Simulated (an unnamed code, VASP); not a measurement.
# Cross-check of K2MgH4 between VASP and the unnamed code, part 2 of 2

Aim: how closely do two programs agree when they are given the same cell, functional and k mesh? The cell is taken from a series of runs on this material, whose earlier steps may have relaxed, scaled, displaced or heated it; both programs get it as it stands.

VASP 6.6.1 and the unnamed code.

So far: Set-up; the unnamed code: single point, HSE06; VASP: single point, HSE06.

### Step 3. VASP: single point, HSE06 (continued)

Level of this step: HSE06; plane waves and PAW (K_sv, Mg, H) (VASP).

Numbers of over 12 decimals in the logs are rounded to 6 here.

OUTCAR, selected parts (step 3):

```text
ion  position               nearest neighbor table
   1  0.356  0.356  0.000-   3 3.37   3 3.37   3 3.37   3 3.37   2 3.81
   2  0.644  0.644  0.000-   3 3.37   3 3.37   3 3.37   3 3.37   1 3.81
   3  0.000  0.000  0.000-   6 1.96   7 1.96   7 1.96   6 1.96   4 1.98   5 1.98   2 3.37   1 3.37
                             2 3.37   1 3.37   2 3.37   1 3.37   2 3.37   1 3.37
   4  0.150  0.150  0.000-   3 1.98
   5  0.850  0.850  0.000-   3 1.98
   6  0.500  0.000  0.500-   3 1.96   3 1.96
   7  0.000  0.500  0.500-   3 1.96   3 1.96

  LATTYP: Found a body centered tetragonal cell.
 ALAT       =     3.9254657616
 C/A-ratio  =     3.3676321200

 Subroutine GETGRP returns: Found 16 space group operations
 (whereof 16 operations were pure point group operations)

The static configuration has the point symmetry D_4h.

 Found     13 irreducible k-points:

   k-points           NKPTS =     13   k-points in BZ     NKDIM =     64   number of bands    NBANDS=     19

   dimension x,y,z NGX =    48 NGY =   48 NGZ =   48
   dimension x,y,z NGXF=    96 NGYF=   96 NGZF=   96

   ENCUT  =  400.0 eV  29.40 Ry    5.42 a.u.  11.69 11.69 11.69*2*pi/ulx,y,z

   NELECT =      24.0000    total number of electrons

 k-points in reciprocal lattice and weights: Automatic mesh
   0.00000000  0.00000000  0.00000000       0.016
   0.25000000  0.00000000 -0.00000000       0.125
   0.50000000  0.00000000 -0.00000000       0.062
   0.25000000  0.25000000 -0.00000000       0.125
   0.50000000  0.25000000 -0.00000000       0.250
  -0.25000000  0.25000000  0.00000000       0.062
   0.50000000  0.50000000 -0.00000000       0.031
   0.25000000  0.25000000  0.25000000       0.031
  -0.25000000  0.25000000  0.25000000       0.062
   0.50000000  0.50000000  0.25000000       0.062
  -0.25000000  0.50000000  0.25000000       0.125
  -0.25000000 -0.25000000  0.25000000       0.031
   0.50000000  0.50000000  0.50000000       0.016

  exchange ACFDT corr.  =         0.00000000  see jH, gK, PRB 81, 115126

 average (electrostatic) potential at core
       1 -31.8961       2 -31.8961       3 -35.7638       4 -29.7491       5 -29.7491
       6 -30.2059       7 -30.2059

 E-fermi :  -1.2762

 k-point     1 :       0.0000    0.0000    0.0000
  band No.  band energies     occupation
    ...
      8     -14.5192      2.00000
      9      -6.5742      2.00000
     10      -3.0563      2.00000
     11      -2.0224      2.00000
     12      -1.3358      2.00000
     13       5.4881      0.00000
     14       5.6862      0.00000
     15       5.9387      0.00000
     16       5.9387      0.00000
     17       7.3456      0.00000
    ...

 k-point     2 :       0.2500    0.0000   -0.0000
  band No.  band energies     occupation
    ...
      8     -14.5137      2.00000
      9      -5.9288      2.00000
     10      -2.7714      2.00000
     11      -2.2487      2.00000
     12      -1.6883      2.00000
     13       4.6458      0.00000
     14       4.8062      0.00000
     15       6.0832      0.00000
     16       6.8325      0.00000
     17       7.0848      0.00000
    ...

 k-point     3 :       0.5000    0.0000   -0.0000
  band No.  band energies     occupation
    ...
      8     -14.5128      2.00000
      9      -4.7302      2.00000
     10      -3.7067      2.00000
     11      -2.3881      2.00000
     12      -1.4036      2.00000
     13       3.8125      0.00000
     14       4.6044      0.00000
     15       6.2602      0.00000
     16       6.4782      0.00000
     17       6.6516      0.00000
    ...

  Total        1.2619207      1.2619207      1.1160538      0.0000000      0.0000000      0.0000000
  in kB       19.8506349     19.8506349     17.5560774      0.0000000      0.0000000      0.0000000
  external PRESSURE =      19.0857824 kB  Pullay stress =       0.0000000 kB

  energy-cutoff  :      400.00
  volume of cell :      101.85
      direct lattice vectors                 reciprocal lattice vectors
    -1.962732881  1.962732881  6.609762292     0.000000000  0.254746840  0.075645686
     1.962732881 -1.962732881  6.609762292     0.254746840  0.000000000  0.075645686
     1.962732881  1.962732881 -6.609762292     0.254746840  0.254746840  0.000000000

 POSITION                                       TOTAL-FORCE (eV/Angst)
 -----------------------------------------------------------------------------------
      0.00000      0.00000      4.70546        -0.000000     -0.000000     -0.101703
      0.00000      0.00000      8.51407         0.000000      0.000000      0.101703
      0.00000      0.00000      0.00000         0.000000      0.000000     -0.000000
      0.00000      0.00000      1.98363        -0.000000     -0.000000     -0.028996
      0.00000      0.00000     11.23590         0.000000      0.000000      0.028996
      0.00000      1.96273      0.00000         0.000000      0.000000     -0.000000
      1.96273      0.00000      0.00000         0.000000      0.000000     -0.000000
 -----------------------------------------------------------------------------------
    total drift:                               -0.000000     -0.000000      0.000007

  FREE ENERGIE OF THE ION-ELECTRON SYSTEM (eV)
  ---------------------------------------------------
  free  energy   TOTEN  =       -21.3214020885 eV

  energy  without entropy=      -21.3214020885  energy(sigma->0) =      -21.32140209

 total charge
# of ion       s       p       d       tot
------------------------------------------
    1        1.963   5.627   0.035   7.625
    2        1.963   5.627   0.035   7.625
    3        0.161   0.161   0.039   0.361
    4        0.534   0.001   0.000   0.535
    5        0.534   0.001   0.000   0.535
    6        0.561   0.001   0.000   0.562
    7        0.561   0.001   0.000   0.562
--------------------------------------------------
tot          6.276  11.420   0.109  17.806

[... 3 further parts left out ...]
```

The run ends at a pressure of 1.91 GPa, with forces up to 0.10 eV/Å.

### Step 4. Side by side

Known differences besides the potentials themselves: exact exchange at q = 0 is treated differently, which shows on coarse meshes; VASP keeps PBE cores, the unnamed code makes them for the functional; fixed occupations in the unnamed code, narrow Gaussian smearing in VASP; the data sets hold 32 valence electrons in the unnamed code (on PAW files that the input asks for by source) and 24 in VASP; the cutoff is 800 eV in the unnamed code and 400 eV in VASP; VASP takes a coarser grid for exact exchange (PRECFOCK = Fast). Total energies have different zeros and are not compared.

The two programs side by side:

| quantity | unnamed code | VASP | difference |
| --- | --- | --- | --- |
| gap on the k mesh (eV) | 4.774 | 4.754 | +0.020 |

A gap on the mesh is an upper bound, since the band edges may lie between its points.

### Step 5. Results

| Quantity | Value |
| --- | --- |
| difference in gap on the k mesh (single point, HSE06) | 0.020 eV |

**Reading.** The difference in gap on the k mesh is 0.020 eV (single point, HSE06), within the 0.08 eV picked in this series as the mark of a large difference. The data sets hold unlike numbers of valence electrons (32 in the unnamed code and 24 in VASP), so part of the differences may come from the potentials. Such differences can come from data sets, numerical settings and the points named under the comparisons, not from the functional's error against experiment.

[Lines on the potential files, build, host, timing and source positions are cut from VASP's logs without a mark.]

[Logs are printed without paths, hosts, clocks, repeated set-up lines and the standing remarks that a program may print on its own settings, such as how far it seeks lower states.]

[Hosts, paths, dates, database ids (printed as entryN), source tags and the programs' standing remarks are cut or masked in the printed files.]

[VASP runs that did not converge can be left out without a line of their own.]
